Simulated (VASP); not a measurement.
# TePd (P6_3/mmc) in VASP: single point with PBEsol

Aim: the single point of TePd with PBEsol.

Program: VASP 6.6.1. These are calculated values, not measurements. Logs are shortened: lines on timing, memory, paths and dates and some standing lists are left out, and cuts for length are marked.

## Step 1: The cell of the first run

The structure is hexagonal, space group P6_3/mmc (No. 194). Conventional cell: a = 4.158 Å, b = 4.158 Å, c = 5.617 Å, α = 90.00°, β = 90.00°, γ = 120.00°. Within 3.7 Å of Te (site symmetry -6m2) lie 6 Pd at 2.78 Å and 6 Te at 3.69 Å. Within 3.7 Å of Pd (site symmetry -3m) lie 6 Te at 2.78 Å and 2 Pd at 2.81 Å.

## Step 2: Single point, PBEsol

File POSCAR:

```
TePd
1.0
    4.1575217336      0.0000000000      0.0000000000
   -2.0787608668      3.6005194381      0.0000000000
    0.0000000000      0.0000000000      5.6171971927
Te Pd
2 2
Direct
    0.3333333333      0.6666666667      0.2500000000
    0.6666666667      0.3333333333      0.7500000000
    0.0000000000      0.0000000000      0.0000000000
    0.0000000000      0.0000000000      0.5000000000
```

File INCAR.step1:

```
PREC = Accurate ; ENCUT = 520
EDIFF = 1E-7 ; ISMEAR = 0
SIGMA = 0.03 ; LREAL = False
LASPH = True ; NELM = 100
ALGO = Normal ; ISIF = 2
LWAVE = False ; LCHARG = True
LMAXMIX = 4 ; GGA = PS
NBANDS = 24
```

File KPOINTS.step1:

```
regular mesh
0
Gamma
  18 18 10
```

File INCAR.step2:

```
PREC = Accurate ; ENCUT = 520
EDIFF = 1E-7 ; ISMEAR = -5
SIGMA = 0.03 ; LREAL = False
LASPH = True ; NELM = 100
ALGO = Normal ; ISIF = 2
LWAVE = False ; LCHARG = False
LMAXMIX = 4 ; GGA = PS
LORBIT = 10 ; NBANDS = 24
NEDOS = 2001 ; ICHARG = 11
```

File KPOINTS.step2:

```
regular mesh
0
Gamma
  27 27 15
```

Potentials or basis: VASP PAW PBE potentials, release 64 (Te, Pd).

The run is started by

```console
> cat potpaw_PBE.64/Te/POTCAR potpaw_PBE.64/Pd/POTCAR > POTCAR
> cp INCAR.step1 INCAR
> cp KPOINTS.step1 KPOINTS
> mpirun -np 1 vasp_std > vasp.out
> cp INCAR.step2 INCAR
> cp KPOINTS.step2 KPOINTS
> mpirun -np 1 vasp_std > vasp.out
```

OUTCAR:

```text
PREC = Accurate
   ENCUT = 520
   EDIFF = 1E-7
   ISMEAR = -5
   LREAL = False
   LASPH = True
   NELM = 100
   ISIF = 2
   GGA = PS
   LORBIT = 10
   ICHARG = 11

 ion  position               nearest neighbor table
   1  0.333  0.667  0.250-   3 2.78   4 2.78   3 2.78   4 2.78   3 2.78   4 2.78
   2  0.667  0.333  0.750-   3 2.78   4 2.78   3 2.78   4 2.78   3 2.78   4 2.78
   3  0.000  0.000  0.000-   1 2.78   2 2.78   2 2.78   1 2.78   2 2.78   1 2.78   4 2.81   4 2.81

   4  0.000  0.000  0.500-   1 2.78   2 2.78   2 2.78   1 2.78   2 2.78   1 2.78   3 2.81   3 2.81

  LATTYP: Found a hexagonal cell.
 ALAT       =     4.1575217336
 C/A-ratio  =     1.3510926828

  Lattice vectors:

 A1 = (   4.1575217336,   0.0000000000,   0.0000000000)
 A2 = (  -2.0787608668,   3.6005194381,   0.0000000000)
 A3 = (   0.0000000000,   0.0000000000,   5.6171971927)

Analysis of symmetry for initial positions (statically):
=====================================================================
 Subroutine PRICEL returns:
 Original cell was already a primitive cell.

 Routine SETGRP: Setting up the symmetry group for a
 hexagonal supercell.

 Subroutine GETGRP returns: Found 24 space group operations
 (whereof 12 operations were pure point group operations)
 out of a pool of 24 trial point group operations.

The static configuration has the point symmetry D_3d.
 The point group associated with its full space group is D_6h.

Analysis of symmetry for dynamics (positions and initial velocities):
=====================================================================
 Subroutine PRICEL returns:
 Original cell was already a primitive cell.

 Routine SETGRP: Setting up the symmetry group for a
 hexagonal supercell.

 Subroutine GETGRP returns: Found 24 space group operations
 (whereof 12 operations were pure point group operations)
 out of a pool of 24 trial point group operations.

The dynamic configuration has the point symmetry D_3d.
 The point group associated with its full space group is D_6h.

 Subroutine INISYM returns: Found 24 space group operations
 (whereof 12 operations are pure point group operations),
 and found     1 'primitive' translations

----------------------------------------------------------------------------------------

                                     Primitive cell

  volume of cell :      84.0852

  direct lattice vectors                    reciprocal lattice vectors
     4.157521734  0.000000000  0.000000000     0.240527907  0.138868852  0.000000000
    -2.078760867  3.600519438  0.000000000     0.000000000  0.277737703  0.000000000
     0.000000000  0.000000000  5.617197193     0.000000000  0.000000000  0.178024728

  length of vectors
     4.157521734  4.157521734  5.617197193     0.277737703  0.277737703  0.178024728

  position of ions in fractional coordinates (direct lattice)
     0.333333333  0.666666667  0.250000000
     0.666666667  0.333333333  0.750000000
     0.000000000  0.000000000  0.000000000
     0.000000000  0.000000000  0.500000000

  ion indices of the primitive-cell ions
   primitive index   ion index
                 1           1
                 2           2
                 3           3
                 4           4

----------------------------------------------------------------------------------------

 KPOINTS: regular mesh

Automatic generation of k-mesh.
 Grid dimensions read from file:
 generate k-points for:   27   27   15

 Generating k-lattice:

  Cartesian coordinates                     Fractional coordinates (reciprocal lattice)
     0.008908441  0.005143291  0.000000000     0.037037037  0.000000000  0.000000000
     0.000000000  0.010286582  0.000000000     0.000000000  0.037037037  0.000000000
     0.000000000  0.000000000  0.011868315     0.000000000  0.000000000  0.066666667

  Length of vectors
     0.010286582  0.010286582  0.011868315

  Shift w.r.t. Gamma in fractional coordinates (k-lattice)
     0.000000000  0.000000000  0.000000000

 TETIRR: Found  10722 inequivalent tetrahedra from    65610

 Subroutine IBZKPT returns following result:
 ===========================================

 Found    600 irreducible k-points:

 Following reciprocal coordinates:
            Coordinates               Weight
  0.000000  0.000000  0.000000      1.000000
  0.037037  0.000000  0.000000      6.000000
  0.074074  0.000000  0.000000      6.000000
  0.111111  0.000000  0.000000      6.000000
  0.148148  0.000000  0.000000      6.000000
  0.185185  0.000000  0.000000      6.000000
[... 16 lines left out ...]
  0.333333  0.037037  0.000000     12.000000
  0.370370  0.037037  0.000000     12.000000
 [... further k-points ...]
   k-points           NKPTS =    600   k-points in BZ     NKDIM =    600   number of bands    NBANDS=     24
   number of dos      NEDOS =   2001   number of ions     NIONS =      4
   total plane-waves  NPLWV =  43008
   dimension x,y,z NGX =    32 NGY =   32 NGZ =   42
   dimension x,y,z NGXF=    64 NGYF=   64 NGZF=   84
   ions per type =               2   2
   NGX,Y,Z   is equivalent  to a cutoff of  12.80, 12.80, 12.43 a.u.
   NGXF,Y,Z  is equivalent  to a cutoff of  25.59, 25.59, 24.86 a.u.
 SYSTEM =  unknown system
   PREC   = accura    normal or accurate (medium, high low for compatibility)
   ISTART =      0    job   : 0-new  1-cont  2-samecut
   ICHARG =     11    charge: 1-file 2-atom 10-const
   ISPIN  =      1    spin polarized calculation?
   LNONCOLLINEAR =      F non collinear calculations
   LSORBIT =      F    spin-orbit coupling
   LASPH  =      T    aspherical Exc in radial PAW
   ENCUT  =  520.0 eV  38.22 Ry    6.18 a.u.   7.73  7.73 10.44*2*pi/ulx,y,z
   NELM   =    100;   NELMIN=  2; NELMDL=  0     # of ELM steps
   EDIFF  = 0.1E-06   stopping-criterion for ELM
   LREAL  =      F    real-space projection
   EDIFFG = 0.1E-05   stopping-criterion for IOM
   NSW    =      0    number of steps for IOM
   IBRION =     -1    ionic relax: 0-MD 1-quasi-New 2-CG
   NFREE  =      0    steps in history (QN), initial steepest desc. (CG)
   ISIF   =      2    stress and relaxation
   ISYM   =      2    0-nonsym 1-usesym 2-fastsym
   POTIM  = 0.5000    time-step for ionic-motion
   TEBEG  =    0.0;   TEEND  =   0.0 temperature during run
   PSTRESS=    0.0 pullay stress
   NELECT =      32.0000    total number of electrons
   NUPDOWN=      -1.0000    fix difference up-down
   EMIN   =  10.00;   EMAX   =-10.00  energy-range for DOS
   EFERMI =   0.00;   METHOD = LEGACY
   ISMEAR =    -5;   SIGMA  =   0.03  broadening in eV -4-tet -1-fermi 0-gaus
   EFERMI_NEDOS =   21; number of points for ismear=-14 and -15
   IALGO  =     38    algorithm
   IMIX   =      4    mixing-type and parameters
     AMIX     =   0.40;   BMIX     =  1.00
     AMIX_MAG =   1.60;   BMIX_MAG =  1.00
  volume/ion in A,a.u.               =      21.02       141.86
  Fermi-wavevector in a.u.,A,eV,Ry     =   1.186365  2.241905 19.149686  1.407462
  Thomas-Fermi vector in A             =   2.322539
   LORBIT       =     10    0 simple, 1 ext, 2 COOP (PROOUT), +10 PAW based schemes
   GGA     = PS    functional components
   LHFCALC =     F    Hartree Fock is set to
   AEXX    =    0.0000 exact exchange contribution
   IVDW    =     0    specifies the selected vdW correction
   LEPSILON=     F    determine dielectric tensor
   LRPA    =     F    only Hartree local field effects (RPA)
 non-spin polarized calculation
 Fermi weights with tetrahedron method with Bloechl corrections
  energy-cutoff  :      520.00
  volume of cell :       84.09
 maximum number of plane-waves:      2295
 NGX is ok and might be reduce to    32

 number of electron      31.9999994 magnetization

 Free energy of the ion-electron system (eV)
  ---------------------------------------------------
  ext. energy  EPLUGINS =         0.00000000
  ---------------------------------------------------
  free energy    TOTEN  =       -20.50960123 eV

  energy without entropy =      -20.50960123  energy(sigma->0) =      -20.50960123

 E-fermi :   9.2051     XC(G=0): -11.3167

 val. band max:        9.2469748375   @ k =   0.1111   0.0741   0.4000
 cond. band min:       9.1634661813   @ k =   0.2593   0.1111   0.3333
 fundamental gap:     -0.0835086562
 Fermi energy:         9.2051255672

 k-point     1 :       0.0000    0.0000    0.0000
  band No.  band energies     occupation
      1      -4.3851      2.00000
      2      -1.9224      2.00000
      3       2.5972      2.00000
      4       3.6518      2.00000
      5       3.6518      2.00000
      6       4.5928      2.00000
[... 16 lines left out ...]
     23      17.2054      0.00000
     24      17.2054      0.00000

 k-point     2 :       0.0370    0.0000    0.0000
  band No.  band energies     occupation
      1      -4.3725      2.00000
      2      -1.9276      2.00000
      3       2.6146      2.00000
      4       3.6568      2.00000
      5       3.6649      2.00000
      6       4.5891      2.00000
[... 16 lines left out ...]
     23      16.9816      0.00000
     24      17.0791      0.00000

 k-point     3 :       0.0741    0.0000    0.0000
  band No.  band energies     occupation
      1      -4.3346      2.00000
      2      -1.9429      2.00000
      3       2.6664      2.00000
      4       3.6712      2.00000
      5       3.7038      2.00000
      6       4.5767      2.00000
[... 16 lines left out ...]
     23      16.4997      0.00000
     24      16.7870      0.00000

 k-point     4 :       0.1111    0.0000    0.0000
  band No.  band energies     occupation
      1      -4.2721      2.00000
      2      -1.9678      2.00000
      3       2.7520      2.00000
      4       3.6942      2.00000
      5       3.7668      2.00000
      6       4.5503      2.00000
[... 16 lines left out ...]
     23      15.9611      0.00000
     24      16.4359      0.00000

 k-point     5 :       0.1481    0.0000    0.0000
  band No.  band energies     occupation
      1      -4.1862      2.00000
      2      -2.0015      2.00000
      3       2.8703      2.00000
      4       3.7240      2.00000
      5       3.8508      2.00000
      6       4.4974      2.00000
[... 16 lines left out ...]
     23      15.4490      0.00000
     24      16.0738      0.00000

 k-point     6 :       0.1852    0.0000    0.0000
  band No.  band energies     occupation
      1      -4.0784      2.00000
      2      -2.0431      2.00000
      3       3.0195      2.00000
      4       3.7581      2.00000
      5       3.9474      2.00000
      6       4.3948      2.00000
[... 16 lines left out ...]
     23      15.5960      0.00000
     24      15.7209      0.00000
[... 379 lines left out ...]
 k-point    21 :       0.2593    0.0370    0.0000
  band No.  band energies     occupation
      1      -3.7210      2.00000
      2      -2.1796      2.00000
      3       3.5159      2.00000
      4       3.6952      2.00000
      5       3.8379      2.00000
      6       4.3531      2.00000
[... 16 lines left out ...]
     23      15.4947      0.00000
     24      16.9204      0.00000

 k-point    22 :       0.2963    0.0370    0.0000
  band No.  band energies     occupation
      1      -3.5589      2.00000
      2      -2.2443      2.00000
      3       3.3911      2.00000
      4       3.7365      2.00000
      5       3.8567      2.00000
      6       4.4813      2.00000
[... 16 lines left out ...]
     23      15.9107      0.00000
     24      17.4428      0.00000

 k-point    23 :       0.3333    0.0370    0.0000
  band No.  band energies     occupation
      1      -3.3908      2.00000
      2      -2.3165      2.00000
      3       3.0974      2.00000
      4       3.8693      2.00000
      5       3.9523      2.00000
      6       4.5833      2.00000
[... 16 lines left out ...]
     23      16.4258      0.00000
     24      17.9524      0.00000

 k-point    24 :       0.3704    0.0370    0.0000
  band No.  band energies     occupation
      1      -3.2227      2.00000
      2      -2.3973      2.00000
      3       2.8429      2.00000
      4       3.8754      2.00000
      5       4.1384      2.00000
      6       4.6343      2.00000
[... 16 lines left out ...]
     23      16.9749      0.00000
     24      18.3946      0.00000

 [... further k-points ...]

------------------------ aborting loop because EDIFF is reached ----------------------------------------

  FORCE on cell =-STRESS in cart. coord.  units (eV):
  Direction    XX          YY          ZZ          XY          YZ          ZX
  --------------------------------------------------------------------------------------
  -------------------------------------------------------------------------------------
  Total       -0.0183764     -0.0183764     -0.0238880     -0.0000000     -0.0000000     -0.0000000
  in kB       -0.3501478     -0.3501478     -0.4551680     -0.0000000     -0.0000000     -0.0000000
  external PRESSURE =      -0.3851546 kB  Pullay stress =       0.0000000 kB

 VOLUME and BASIS-vectors are now :
 -----------------------------------------------------------------------------
  energy-cutoff  :      520.00
  volume of cell :       84.09
      direct lattice vectors                 reciprocal lattice vectors
     4.157521734  0.000000000  0.000000000     0.240527907  0.138868852  0.000000000
    -2.078760867  3.600519438  0.000000000     0.000000000  0.277737703  0.000000000
     0.000000000  0.000000000  5.617197193     0.000000000  0.000000000  0.178024728

 POSITION                                       TOTAL-FORCE (eV/Angst)
 -----------------------------------------------------------------------------------
     -0.00000      2.40035      1.40430        -0.000000     -0.000000      0.000000
      2.07876      1.20017      4.21290         0.000000      0.000000      0.000000
      0.00000      0.00000      0.00000        -0.000000      0.000000      0.000000
      0.00000      0.00000      2.80860        -0.000000      0.000000      0.000000
 -----------------------------------------------------------------------------------
    total drift:                               -0.000000      0.000000      0.000000

  FREE ENERGIE OF THE ION-ELECTRON SYSTEM (eV)
  ---------------------------------------------------
  free  energy   TOTEN  =       -20.5096012336 eV

  energy  without entropy=      -20.5096012336  energy(sigma->0) =      -20.50960123

 total charge

# of ion       s       p       d       tot
------------------------------------------
    1        1.401   1.823   0.079   3.304
    2        1.401   1.823   0.079   3.304
    3        0.427   0.475   8.614   9.516
    4        0.427   0.475   8.614   9.516
--------------------------------------------------
tot          3.656   4.596  17.387  25.640
```

Wall time 6 min (1 thread of Intel Xeon 6975P-C (Granite Rapids), shared host); peak memory 1.1 GiB.

Results:

| Property | Result |
| --- | --- |
| Valence electrons inside the program's atomic spheres | Te 3.30; Pd 9.52 |

Caveat: the PAW data sets were made with another functional, which shifts forces and pressure a little; spin-orbit coupling is left out, which moves the levels of the heavy elements; tetrahedron occupations give inexact forces and stress in metals.
